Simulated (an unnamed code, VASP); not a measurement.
# CoTe: VASP beside the unnamed code

Aim: how closely do two programs agree when they are given the same cell, functional and k mesh?

Calculated with the unnamed code; plane waves, with VASP 6.6.1 beside it; single point at PBEsol.

The database entry behind the starting cell differs from later determinations by our own check (0.1 to 0.3 % short, probably kX units), so it need not match the best structure at ambient conditions.

**1. Set-up**

Symmetry: P6_3/mmc, No. 194, hexagonal system. Conventional cell: a = 3.886 Å, b = 3.886 Å, c = 5.360 Å, α = 90.00°, β = 90.00°, γ = 120.00°. Nearest to Te lie 6 Co at 2.61 Å. Nearest to Co lie 6 Te at 2.61 Å and 2 Co at 2.68 Å. Farther neighbours and most contacts between anions are not listed.

As a file:

```xyz
4
Lattice="3.8860 0.0000 0.0000 -1.9430 3.3654 0.0000 0.0000 0.0000 5.3600" Properties=species:S:1:pos:R:3 pbc="T T T"
Te    1.9430    1.1218    4.0200
Te    0.0000    2.2436    1.3400
Co    0.0000    0.0000    2.6800
Co    0.0000    0.0000    0.0000
```

**2. VASP: single point, PBEsol**

A single point gives forces, pressure and levels at one fixed geometry, so differences don't come from the geometry; what else differs is listed under the comparison.

Lines of VASP's logs that name or quote its potential files are left out.

Contents of INCAR:

```
SYSTEM = CoTe
PREC = Accurate
ENCUT = 400
EDIFF = 1E-05
NELM = 100
ISMEAR = 0
SIGMA = 0.05
LREAL = .FALSE.
ALGO = Normal
GGA = PS
NBANDS = 23
ISPIN = 2
MAGMOM = 0 0 2 -2
LMAXMIX = 4
LORBIT = 11
LWAVE = .FALSE.
LCHARG = .FALSE.
KPAR = 4
```

Contents of POSCAR:

```
CoTe
1.0
    3.8860000000      0.0000000000      0.0000000000
   -1.9430000000      3.3653747191      0.0000000000
    0.0000000000      0.0000000000      5.3600000000
Te Co
2 2
Direct
    0.6666666667      0.3333333333      0.7500000000
    0.3333333333      0.6666666667      0.2500000000
    0.0000000000      0.0000000000      0.5000000000
    0.0000000000      0.0000000000      0.0000000000
```

Contents of KPOINTS:

```
Automatic mesh
0
Gamma
6 6 4
0 0 0
```

Potentials, in the order of the species: Te and Co (PBE family, release 64).

Launch:

```bash
> mpirun -np 4 vasp_std
```

Numbers of over 12 decimals in the logs are rounded to 6 here.

The program printed:

```text
[banner, memory and clock lines left out]
running    4 mpi-ranks, on    1 nodes
 distrk:  each k-point on    1 cores,    4 groups
 distr:  one band on    1 cores,    1 groups

 POSCAR found type information on POSCAR TeCo
 POSCAR found :  2 types and       4 ions
|                                                                             |
|               ----> ADVICE to this user running VASP <----                  |
|                                                                             |
|     You enforced a specific xc type in the INCAR file but a different       |
|     [... a line on the potential file left out ...]
|     I HOPE YOU KNOW WHAT YOU ARE DOING!                                     |
|                                                                             |

 LDA part: xc-table for (Slater+PW92), standard interpolation
 POSCAR, INCAR and KPOINTS ok, starting setup
 FFT: planning ... GRIDC
 FFT: planning ... GRID_SOFT
 FFT: planning ... GRID
 WAVECAR not read
 entering main loop
       N       E                     dE             d eps       ncg     rms          rms(c)
DAV:   1     0.162712772107E+03    0.16271E+03   -0.10343E+04  1940   0.106E+03
DAV:   2    -0.137308316659E+02   -0.17644E+03   -0.16684E+03  1974   0.260E+02
DAV:   3    -0.235424930636E+02   -0.98117E+01   -0.94513E+01  2488   0.728E+01
DAV:   4    -0.238278168007E+02   -0.28532E+00   -0.28505E+00  2405   0.121E+01
DAV:   5    -0.238365386477E+02   -0.87218E-02   -0.87206E-02  2677   0.209E+00    0.162E+01
DAV:   6    -0.266124759409E+02   -0.27759E+01   -0.22433E+01  2117   0.736E+01    0.181E+01
DAV:   7    -0.229039729214E+02    0.37085E+01   -0.12753E+01  2268   0.620E+01    0.534E+00
DAV:   8    -0.229606983212E+02   -0.56725E-01   -0.11548E+00  2624   0.818E+00    0.245E+00
DAV:   9    -0.229506978293E+02    0.10000E-01   -0.13909E-01  2574   0.472E+00    0.121E+00
DAV:  10    -0.229514714864E+02   -0.77366E-03   -0.77037E-03  2233   0.725E-01    0.914E-01
DAV:  11    -0.229523921282E+02   -0.92064E-03   -0.14535E-02  2893   0.157E+00    0.251E-01
DAV:  12    -0.229526186127E+02   -0.22648E-03   -0.22182E-03  2967   0.571E-01    0.110E-01
DAV:  13    -0.229527272599E+02   -0.10865E-03   -0.48404E-04  3019   0.269E-01    0.106E-01
DAV:  14    -0.229528136458E+02   -0.86386E-04   -0.34920E-04  2667   0.255E-01    0.693E-02
DAV:  15    -0.229528861643E+02   -0.72518E-04   -0.34766E-04  2854   0.254E-01    0.468E-02
DAV:  16    -0.229529412407E+02   -0.55076E-04   -0.48853E-04  2921   0.298E-01    0.285E-02
DAV:  17    -0.229529657947E+02   -0.24554E-04   -0.68773E-04  2918   0.355E-01    0.109E-02
DAV:  18    -0.229529724374E+02   -0.66427E-05   -0.45647E-05  1546   0.728E-02
   1 F= -.22952972E+02 E0= -.22949418E+02  d E =-.710890E-02  mag=    -0.0000
```

Parts of OUTCAR (step 2):

```text
ion  position               nearest neighbor table
   1  0.667  0.333  0.750-   3 2.61   4 2.61   3 2.61   4 2.61   3 2.61   4 2.61   2 3.50   2 3.50
                             2 3.50   2 3.50   2 3.50   2 3.50
   2  0.333  0.667  0.250-   3 2.61   4 2.61   3 2.61   4 2.61   3 2.61   4 2.61   1 3.50   1 3.50
                             1 3.50   1 3.50   1 3.50   1 3.50
   3  0.000  0.000  0.500-   1 2.61   2 2.61   2 2.61   1 2.61   1 2.61   2 2.61   4 2.68   4 2.68

  LATTYP: Found a hexagonal cell.
 ALAT       =     3.8860000000
 C/A-ratio  =     1.3793103448

 Subroutine GETGRP returns: Found 24 space group operations
 (whereof 12 operations were pure point group operations)

The static configuration has the point symmetry D_3d.
 The point group associated with its full space group is D_6h.

 Found     21 irreducible k-points:

   k-points           NKPTS =     21   k-points in BZ     NKDIM =     21   number of bands    NBANDS=     23

   dimension x,y,z NGX =    28 NGY =   28 NGZ =   36
   dimension x,y,z NGXF=    56 NGYF=   56 NGZF=   72

   ENCUT  =  400.0 eV  29.40 Ry    5.42 a.u.   6.34  6.34  8.74*2*pi/ulx,y,z

   NELECT =      30.0000    total number of electrons

 k-points in reciprocal lattice and weights: Automatic mesh
   0.00000000  0.00000000  0.00000000       0.007
   0.16666667  0.00000000  0.00000000       0.042
   0.33333333  0.00000000  0.00000000       0.042
   0.50000000 -0.00000000  0.00000000       0.021
   0.16666667  0.16666667  0.00000000       0.042
   0.33333333  0.16666667  0.00000000       0.083
   0.33333333  0.33333333  0.00000000       0.014
   0.00000000  0.00000000  0.25000000       0.014
   0.16666667  0.00000000  0.25000000       0.083
[...]
0.33333333  0.16666667  0.50000000       0.083
   0.33333333  0.33333333  0.50000000       0.014

 average (electrostatic) potential at core
       1 -84.8770       2 -84.8770       3 -77.6686       4 -77.6686

 E-fermi :  10.3323

 spin component 1
 k-point     1 :       0.0000    0.0000    0.0000
  band No.  band energies     occupation
    ...
     10       8.6856      1.00000
     11       9.4635      1.00000
     12       9.4635      1.00000
     13       9.5840      1.00000
     14       9.5840      1.00000
     15      10.7862      0.00000
     16      11.6072      0.00000
     17      12.4395      0.00000
     18      12.4395      0.00000
     19      12.6781      0.00000
    ...

 k-point     2 :       0.1667    0.0000    0.0000
  band No.  band energies     occupation
    ...
     10       8.7800      1.00000
     11       9.0592      1.00000
     12       9.4701      1.00000
     13       9.5458      1.00000
     14       9.5885      1.00000
     15      10.6552      0.00000
     16      11.2561      0.00000
     17      11.8487      0.00000
     18      12.4957      0.00000
     19      14.0202      0.00000
    ...

 k-point     3 :       0.3333    0.0000    0.0000
  band No.  band energies     occupation
    ...
     11       8.9811      1.00000
     12       9.1455      1.00000
     13       9.4800      1.00000
     14       9.6071      1.00000
     15       9.9850      1.00000
     16      10.3531      0.27803
     17      11.6295      0.00000
     18      12.8327      0.00000
     19      13.8076      0.00000
     20      15.1511      0.00000
    ...

 k-point     4 :       0.5000   -0.0000    0.0000
  band No.  band energies     occupation
    ...
     12       9.0856      1.00000
     13       9.2656      1.00000
     14       9.5094      1.00000
     15       9.6260      1.00000
     16      10.0984      1.00000
     17      11.4757      0.00000
     18      13.0102      0.00000
     19      13.8319      0.00000
     20      14.4757      0.00000
     21      15.0157      0.00000
    ...

 k-point     5 :       0.1667    0.1667    0.0000
  band No.  band energies     occupation
    ...
     10       8.9489      1.00000
     11       8.9655      1.00000
     12       9.3474      1.00000
     13       9.5108      1.00000
     14       9.5893      1.00000
     15      10.3525      0.28463
     16      11.3038      0.00000
     17      11.3394      0.00000
     18      11.6128      0.00000
     19      14.3048      0.00000
    ...

 k-point     6 :       0.3333    0.1667    0.0000
  band No.  band energies     occupation
    ...
     11       9.0516      1.00000
     12       9.1579      1.00000
     13       9.4523      1.00000
     14       9.5881      1.00000
     15       9.6023      1.00000
     16      10.4337      0.00208
     17      11.0193      0.00000
     18      11.4795      0.00000
     19      13.4126      0.00000
     20      14.8699      0.00000
    ...

  Total       -2.3893336     -2.3893336     -2.9152048      0.0000000      0.0000000      0.0000000
  in kB      -54.6117841    -54.6117841    -66.6313535      0.0000000      0.0000000      0.0000000
  external PRESSURE =     -58.6183073 kB  Pullay stress =       0.0000000 kB

  energy-cutoff  :      400.00
  volume of cell :       70.10
      direct lattice vectors                 reciprocal lattice vectors
     3.886000000  0.000000000  0.000000000     0.257334020  0.148571865  0.000000000
    -1.943000000  3.365374719  0.000000000     0.000000000  0.297143731  0.000000000
     0.000000000  0.000000000  5.360000000     0.000000000  0.000000000  0.186567164

 POSITION                                       TOTAL-FORCE (eV/Angst)
 -----------------------------------------------------------------------------------
      1.94300      1.12179      4.02000         0.000000     -0.000000      0.000000
     -0.00000      2.24358      1.34000        -0.000000      0.000000      0.000000
      0.00000      0.00000      2.68000        -0.000000      0.000000      0.000000
      0.00000      0.00000      0.00000        -0.000000      0.000000      0.000000
 -----------------------------------------------------------------------------------
    total drift:                                0.000000     -0.000000      0.000000

  FREE ENERGIE OF THE ION-ELECTRON SYSTEM (eV)
  ---------------------------------------------------
  free  energy   TOTEN  =       -22.9529724374 eV

  energy  without entropy=      -22.9458635407  energy(sigma->0) =      -22.94941799

 total charge
# of ion       s       p       d       tot
------------------------------------------
    1        1.352   1.908   0.113   3.373
    2        1.352   1.908   0.113   3.373
    3        0.382   0.416   7.503   8.300
    4        0.382   0.416   7.503   8.300
--------------------------------------------------
tot          3.468   4.649  15.231  23.347

 magnetization (x)
# of ion       s       p       d       tot
------------------------------------------
    1        0.000   0.000   0.000   0.000
    2        0.000   0.000   0.000   0.000
    3       -0.000  -0.000   0.001   0.001
    4        0.000   0.000  -0.001  -0.001
--------------------------------------------------
tot          0.000   0.000   0.000   0.000

[... 1 further part left out ...]
```

The run ends at a pressure of -5.86 GPa.

(Continued in part 2 of 2.)

[Lines on the potential files, build, host, timing and source positions are cut from VASP's logs without a mark.]

[Logs are printed without paths, hosts, clocks, repeated set-up lines and the standing remarks that a program may print on its own settings, such as how far it seeks lower states.]

[Hosts, paths, dates, database ids (printed as entryN), source tags and the programs' standing remarks are cut or masked in the printed files.]
